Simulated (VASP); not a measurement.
# CdPbS2 in VASP: further runs, part 2 of 3

VASP 6.6.1.

## Step 3: Single point, PBEsol

INCAR reads:

```
SYSTEM = CdPbS2
PREC     = Accurate       ! precision mode
ENCUT    = 500            ! plane-wave cutoff, eV
EDIFF    = 1E-6           ! SCF threshold, eV
ISMEAR   = -1             ! smearing method
SIGMA    = 0.05           ! smearing width, eV
LREAL    = .FALSE.        ! projectors in reciprocal space
LASPH    = .TRUE.         ! aspherical terms in the spheres
NELM     = 120            ! most SCF steps
ALGO     = Normal         ! electronic algorithm
ISIF     = 2              ! what is computed and relaxed
LWAVE    = .FALSE.        ! write WAVECAR
LCHARG   = .FALSE.        ! write CHGCAR
GGA      = PS             ! functional
NBANDS   = 27             ! bands
GGA_COMPAT= .FALSE.
```

KPOINTS reads:

```
Automatic mesh
0
G
  6 6 4
  0 0 0
```

POSCAR reads:

```
CdPbS2
1.0
    4.0915810000      0.0000000000      0.0000000000
    0.0000000000      4.0915810000      0.0000000000
    0.0000000000      0.0000000000      5.7944270000
Cd Pb S
1 1 2
Direct
    0.0000000000      0.0000000000      0.0000000000
    0.5000000000      0.5000000000      0.4982742038
    0.0000000000      0.0000000000      0.5000000000
    0.5000000000      0.5000000000      0.0000000000
```

Potentials or basis: VASP PAW PBE potentials, release 64 (Cd, Pb_d, S).

Started as:

```
> cat potpaw_PBE.64/Cd/POTCAR potpaw_PBE.64/Pb_d/POTCAR potpaw_PBE.64/S/POTCAR > POTCAR
> mpirun -np 1 vasp_std > vasp.out
```

OUTCAR:

```text
SYSTEM = CdPbS2
   PREC = Accurate
   ENCUT = 500
   EDIFF = 1E-6
   ISMEAR = -1
   LREAL = .FALSE.
   LASPH = .TRUE.
   NELM = 120
   ISIF = 2
   GGA = PS

 ion  position               nearest neighbor table
   1  0.000  0.000  0.000-   4 2.89   4 2.89   4 2.89   4 2.89   3 2.90   3 2.90
   2  0.500  0.500  0.498-   4 2.89   3 2.89   3 2.89   3 2.89   3 2.89   4 2.91
   3  0.000  0.000  0.500-   2 2.89   2 2.89   2 2.89   2 2.89   1 2.90   1 2.90
   4  0.500  0.500  0.000-   2 2.89   1 2.89   1 2.89   1 2.89   1 2.89   2 2.91

  LATTYP: Found a simple tetragonal cell.
 ALAT       =     4.0915810000
 C/A-ratio  =     1.4161828887

  Lattice vectors:

 A1 = (   4.0915810000,   0.0000000000,   0.0000000000)
 A2 = (   0.0000000000,   4.0915810000,   0.0000000000)
 A3 = (   0.0000000000,   0.0000000000,   5.7944270000)

Analysis of symmetry for initial positions (statically):
=====================================================================
 Subroutine PRICEL returns:
 Original cell was already a primitive cell.

 Routine SETGRP: Setting up the symmetry group for a
 simple tetragonal supercell.

 Subroutine GETGRP returns: Found  8 space group operations
 (whereof  8 operations were pure point group operations)
 out of a pool of 16 trial point group operations.

The static configuration has the point symmetry C_4v.

Analysis of symmetry for dynamics (positions and initial velocities):
=====================================================================
 Subroutine PRICEL returns:
 Original cell was already a primitive cell.

 Routine SETGRP: Setting up the symmetry group for a
 simple tetragonal supercell.

 Subroutine GETGRP returns: Found  8 space group operations
 (whereof  8 operations were pure point group operations)
 out of a pool of 16 trial point group operations.

The dynamic configuration has the point symmetry C_4v.

 Subroutine INISYM returns: Found  8 space group operations
 (whereof  8 operations are pure point group operations),
 and found     1 'primitive' translations

----------------------------------------------------------------------------------------

                                     Primitive cell

  volume of cell :      97.0047

  direct lattice vectors                    reciprocal lattice vectors
     4.091581000  0.000000000  0.000000000     0.244404302  0.000000000  0.000000000
     0.000000000  4.091581000  0.000000000     0.000000000  0.244404302  0.000000000
     0.000000000  0.000000000  5.794427000     0.000000000  0.000000000  0.172579618

  length of vectors
     4.091581000  4.091581000  5.794427000     0.244404302  0.244404302  0.172579618

  position of ions in fractional coordinates (direct lattice)
     0.000000000  0.000000000  0.000000000
     0.500000000  0.500000000  0.498274204
     0.000000000  0.000000000  0.500000000
     0.500000000  0.500000000  0.000000000

  ion indices of the primitive-cell ions
   primitive index   ion index
                 1           1
                 2           2
                 3           3
                 4           4

----------------------------------------------------------------------------------------

 KPOINTS: Automatic mesh

Automatic generation of k-mesh.
 Grid dimensions read from file:
 generate k-points for:    6    6    4

 Generating k-lattice:

  Cartesian coordinates                     Fractional coordinates (reciprocal lattice)
     0.040734050  0.000000000  0.000000000     0.166666667  0.000000000  0.000000000
     0.000000000  0.040734050  0.000000000     0.000000000  0.166666667  0.000000000
     0.000000000  0.000000000  0.043144905     0.000000000  0.000000000  0.250000000

  Length of vectors
     0.040734050  0.040734050  0.043144905

  Shift w.r.t. Gamma in fractional coordinates (k-lattice)
     0.000000000  0.000000000  0.000000000

 Subroutine IBZKPT returns following result:
 ===========================================

 Found     30 irreducible k-points:

 Following reciprocal coordinates:
            Coordinates               Weight
  0.000000  0.000000  0.000000      1.000000
  0.166667  0.000000  0.000000      4.000000
  0.333333  0.000000  0.000000      4.000000
  0.500000  0.000000  0.000000      2.000000
  0.166667  0.166667  0.000000      4.000000
  0.333333  0.166667  0.000000      8.000000
[... 16 lines left out ...]
  0.333333  0.000000  0.500000      4.000000
  0.500000  0.000000  0.500000      2.000000
 [... further k-points ...]
   k-points           NKPTS =     30   k-points in BZ     NKDIM =     30   number of bands    NBANDS=     27
   number of dos      NEDOS =    301   number of ions     NIONS =      4
   total plane-waves  NPLWV =  37800
   dimension x,y,z NGX =    30 NGY =   30 NGZ =   42
   dimension x,y,z NGXF=    60 NGYF=   60 NGZF=   84
   ions per type =               1   1   2
   NGX,Y,Z   is equivalent  to a cutoff of  12.19, 12.19, 12.05 a.u.
   NGXF,Y,Z  is equivalent  to a cutoff of  24.38, 24.38, 24.10 a.u.
 SYSTEM =  CdPbS2
   PREC   = accura    normal or accurate (medium, high low for compatibility)
   ISTART =      0    job   : 0-new  1-cont  2-samecut
   ICHARG =      2    charge: 1-file 2-atom 10-const
   ISPIN  =      1    spin polarized calculation?
   LNONCOLLINEAR =      F non collinear calculations
   LSORBIT =      F    spin-orbit coupling
   LASPH  =      T    aspherical Exc in radial PAW
   ENCUT  =  500.0 eV  36.75 Ry    6.06 a.u.   7.46  7.46 10.56*2*pi/ulx,y,z
   NELM   =    120;   NELMIN=  2; NELMDL= -5     # of ELM steps
   EDIFF  = 0.1E-05   stopping-criterion for ELM
   LREAL  =      F    real-space projection
   EDIFFG = 0.1E-04   stopping-criterion for IOM
   NSW    =      0    number of steps for IOM
   IBRION =     -1    ionic relax: 0-MD 1-quasi-New 2-CG
   NFREE  =      0    steps in history (QN), initial steepest desc. (CG)
   ISIF   =      2    stress and relaxation
   ISYM   =      2    0-nonsym 1-usesym 2-fastsym
   POTIM  = 0.5000    time-step for ionic-motion
   TEBEG  =    0.0;   TEEND  =   0.0 temperature during run
   PSTRESS=    0.0 pullay stress
   NELECT =      38.0000    total number of electrons
   NUPDOWN=      -1.0000    fix difference up-down
   EMIN   =  10.00;   EMAX   =-10.00  energy-range for DOS
   EFERMI =   0.00;   METHOD = LEGACY
   ISMEAR =    -1;   SIGMA  =   0.05  broadening in eV -4-tet -1-fermi 0-gaus
   EFERMI_NEDOS =   21; number of points for ismear=-14 and -15
   IALGO  =     38    algorithm
   IMIX   =      4    mixing-type and parameters
     AMIX     =   0.40;   BMIX     =  1.00
     AMIX_MAG =   1.60;   BMIX_MAG =  1.00
  volume/ion in A,a.u.               =      24.25       163.66
  Fermi-wavevector in a.u.,A,eV,Ry     =   1.197857  2.263622 19.522485  1.434862
  Thomas-Fermi vector in A             =   2.333761
   LORBIT       =      0    0 simple, 1 ext, 2 COOP (PROOUT), +10 PAW based schemes
   GGA     = PS    functional components
   LHFCALC =     F    Hartree Fock is set to
   AEXX    =    0.0000 exact exchange contribution
   IVDW    =     0    specifies the selected vdW correction
   LEPSILON=     F    determine dielectric tensor
   LRPA    =     F    only Hartree local field effects (RPA)
 non-spin polarized calculation
  energy-cutoff  :      500.00
  volume of cell :       97.00
 maximum number of plane-waves:      2486
 NGX is ok and might be reduce to    30
   NGX = 15   NGY = 15   NGZ = 21

 number of electron      37.9999983 magnetization

 Free energy of the ion-electron system (eV)
  ---------------------------------------------------
  ext. energy  EPLUGINS =         0.00000000
  ---------------------------------------------------
  free energy    TOTEN  =       -15.75296277 eV

  energy without entropy =      -15.74682792  energy(sigma->0) =      -15.74989534

 E-fermi :   4.2686     XC(G=0): -10.0125

 val. band max:        4.2617987031   @ k =   0.5000   0.0000   0.2500
 cond. band min:       4.5442149479   @ k =   0.5000   0.5000   0.2500
 fundamental gap:      0.2824162447
 Fermi energy:         4.2686042685

 k-point     1 :       0.0000    0.0000    0.0000
  band No.  band energies     occupation
      1     -12.2953      2.00000
      2     -12.2079      2.00000
      3     -12.1617      2.00000
      4     -12.1459      2.00000
      5     -12.1459      2.00000
      6      -9.1365      2.00000
[... 19 lines left out ...]
     26      11.7384      0.00000
     27      11.8215      0.00000
[... 661 lines left out ...]
 k-point    24 :       0.5000    0.0000    0.5000
  band No.  band energies     occupation
      1     -12.2197      2.00000
      2     -12.2035      2.00000
      3     -12.1700      2.00000
      4     -12.1444      2.00000
      5     -12.1425      2.00000
      6      -8.0390      2.00000
[... 19 lines left out ...]
     26       8.9570      0.00000
     27      13.8368      0.00000

 [... further k-points ...]
[... 5 lines left out ...]
  --------------------------------------------------------------------------------------
  -------------------------------------------------------------------------------------
  Total       -2.2069041     -2.2069041     -2.0185374      0.0000000      0.0000000      0.0000000
  in kB      -36.4503108    -36.4503108    -33.3391540      0.0000000      0.0000000      0.0000000
  external PRESSURE =     -35.4132586 kB  Pullay stress =       0.0000000 kB

 VOLUME and BASIS-vectors are now :
 -----------------------------------------------------------------------------
  energy-cutoff  :      500.00
  volume of cell :       97.00
      direct lattice vectors                 reciprocal lattice vectors
     4.091581000  0.000000000  0.000000000     0.244404302  0.000000000  0.000000000
     0.000000000  4.091581000  0.000000000     0.000000000  0.244404302  0.000000000
     0.000000000  0.000000000  5.794427000     0.000000000  0.000000000  0.172579618

 POSITION                                       TOTAL-FORCE (eV/Angst)
 -----------------------------------------------------------------------------------
      0.00000      0.00000      0.00000         0.000000      0.000000     -0.007233
      2.04579      2.04579      2.88721        -0.000000     -0.000000      0.021405
      0.00000      0.00000      2.89721        -0.000000      0.000000     -0.004888
      2.04579      2.04579      0.00000        -0.000000      0.000000     -0.009284
 -----------------------------------------------------------------------------------
    total drift:                                0.000000      0.000000     -0.000326

  FREE ENERGIE OF THE ION-ELECTRON SYSTEM (eV)
  ---------------------------------------------------
  free  energy   TOTEN  =       -15.7529627662 eV

  energy  without entropy=      -15.7468279229  energy(sigma->0) =      -15.74989534
```

It took 39 s on 1 thread of AMD EPYC 7R13 (Zen 3), shared host; peak memory 0.2 GiB.

Results:

* Free energy: -15.7530 eV
* Pressure: -3.5 GPa
* Largest force: 0.021 eV/Å
* Band gap on the k mesh: zero (bands 19 and 20 overlap by 1.62 eV)

Forces on the atoms (eV/Å):
```
Cd   0.000  0.000 -0.007
Pb   0.000  0.000  0.021
S    0.000  0.000 -0.005
S    0.000  0.000 -0.009
```

Caveat: the cell stands under tension; the PAW data sets were made with another functional, which shifts forces and pressure a little; spin-orbit coupling is left out, which moves the levels of the heavy elements.

## Step 4: Single point, PBEsol

INCAR reads:

```
SYSTEM = CdPbS2
ALGO = Normal ; EDIFF = 1E-6
ENCUT = 500 ; GGA = PS
GGA_COMPAT = .False. ; ISIF = 2
ISMEAR = -1 ; LASPH = .True.
LCHARG = .False. ; LREAL = .False.
LWAVE = .False. ; NBANDS = 27
NELM = 120 ; PREC = Accurate
SIGMA = 0.05
```

KPOINTS reads:

```
k-points
0
Gamma
  6 6 4
  0 0 0
```

POSCAR, as its differences from that of step 3:

```diff
@@ -9,3 +9,3 @@
     0.0000000000      0.0000000000      0.0000000000
-    0.5000000000      0.5000000000      0.4982742038
+    0.5000000000      0.5000000000      0.5000000000
     0.0000000000      0.0000000000      0.5000000000
```

Started as:

```
> cat potpaw_PBE.64/Cd/POTCAR potpaw_PBE.64/Pb_d/POTCAR potpaw_PBE.64/S/POTCAR > POTCAR
> mpirun -np 1 vasp_std > vasp.out
```

Wall time 40 s (1 thread of AMD EPYC 7R13 (Zen 3), shared host); peak memory 0.2 GiB.

It converged, with:

- Free energy: -15.7531 eV
- Pressure: -3.5 GPa
- Band gap on the k mesh: zero (bands 19 and 20 overlap by 1.62 eV)

Stress tensor (GPa, compression positive):
```
-3.65  0.00  0.00
 0.00 -3.65  0.00
 0.00  0.00 -3.34
```

Levels at points of the mesh, in eV from the Fermi level:
```
           k point  band 17  band 18  band 19  band 20  band 21  band 22
(0.00, 0.00, 0.00)    -1.75    -1.70    -1.70    -0.95     4.39     6.16
(0.50, 0.00, 0.00)    -1.67    -1.23    -0.20     1.41     2.80     3.15
(0.50, 0.50, 0.00)    -2.94    -2.94    -2.74    -0.96     4.46     4.46
(0.00, 0.00, 0.50)    -2.08    -2.08    -1.10     1.06     3.03     4.78
(0.50, 0.00, 0.50)    -1.12    -1.07     0.66     0.89     1.28     2.26
(0.50, 0.50, 0.50)    -3.61    -3.50    -0.60     1.72     2.63     5.08
```

Caveat: the cell stands under tension; the PAW data sets were made with another functional, which shifts forces and pressure a little; spin-orbit coupling is left out, which moves the levels of the heavy elements.

## Step 5: Single point, PBEsol

INCAR reads:

```
SYSTEM = CdPbS2
ALGO = Normal
EDIFF = 1E-6
ENCUT = 500
GGA = PS
GGA_COMPAT = .False.
ISIF = 2
ISMEAR = -1
LASPH = .True.
LCHARG = .False.
LREAL = .False.
LWAVE = .False.
NBANDS = 27
NELM = 120
PREC = Accurate
SIGMA = 0.05
```

KPOINTS is that of step 4.

POSCAR, as its differences from that of step 4:

```diff
@@ -9,3 +9,3 @@
     0.0000000000      0.0000000000      0.0000000000
-    0.5000000000      0.5000000000      0.5000000000
+    0.5000000000      0.5000000000      0.5017257962
     0.0000000000      0.0000000000      0.5000000000
```

Started as:

```
> cat potpaw_PBE.64/Cd/POTCAR potpaw_PBE.64/Pb_d/POTCAR potpaw_PBE.64/S/POTCAR > POTCAR
> mpirun -np 1 vasp_std > vasp.out
```

It took 40 s on 1 thread of AMD EPYC 7R13 (Zen 3), shared host; peak memory 0.2 GiB.

It converged, with:

* Free energy: -15.7530 eV
* Pressure: -3.5 GPa
* Largest force: 0.021 eV/Å
* Band gap on the k mesh: zero (bands 19 and 20 overlap by 1.62 eV)

Forces in eV/Å, atoms in the order of the input:
```
Cd   0.000  0.000  0.007
Pb   0.000  0.000 -0.021
S    0.000  0.000  0.005
S    0.000  0.000  0.009
```

Stress tensor (GPa, compression positive):
```
-3.64  0.00  0.00
 0.00 -3.64  0.00
 0.00  0.00 -3.33
```

Levels at points of the mesh, in eV from the Fermi level:
| k point | band 16 | band 17 | band 18 | band 19 | band 20 | band 21 | band 22 | band 23 |
| --- | --- | --- | --- | --- | --- | --- | --- | --- |
| (0.00, 0.00, 0.00) | -3.14 | -1.75 | -1.70 | -1.70 | -0.95 | 4.39 | 6.16 | 6.16 |
| (0.50, 0.00, 0.00) | -3.02 | -1.67 | -1.23 | -0.20 | 1.41 | 2.80 | 3.15 | 3.58 |
| (0.50, 0.50, 0.00) | -3.35 | -2.94 | -2.94 | -2.74 | -0.96 | 4.46 | 4.46 | 6.33 |
| (0.00, 0.00, 0.50) | -2.76 | -2.08 | -2.08 | -1.10 | 1.06 | 3.03 | 4.78 | 4.95 |
| (0.50, 0.00, 0.50) | -1.54 | -1.12 | -1.07 | 0.66 | 0.89 | 1.28 | 2.27 | 3.57 |
| (0.50, 0.50, 0.50) | -3.61 | -3.61 | -3.50 | -0.60 | 1.72 | 2.63 | 5.08 | 5.29 |

Caveat: the cell stands under tension; the PAW data sets were made with another functional, which shifts forces and pressure a little; spin-orbit coupling is left out, which moves the levels of the heavy elements.

(Continued in part 3 of 3.)
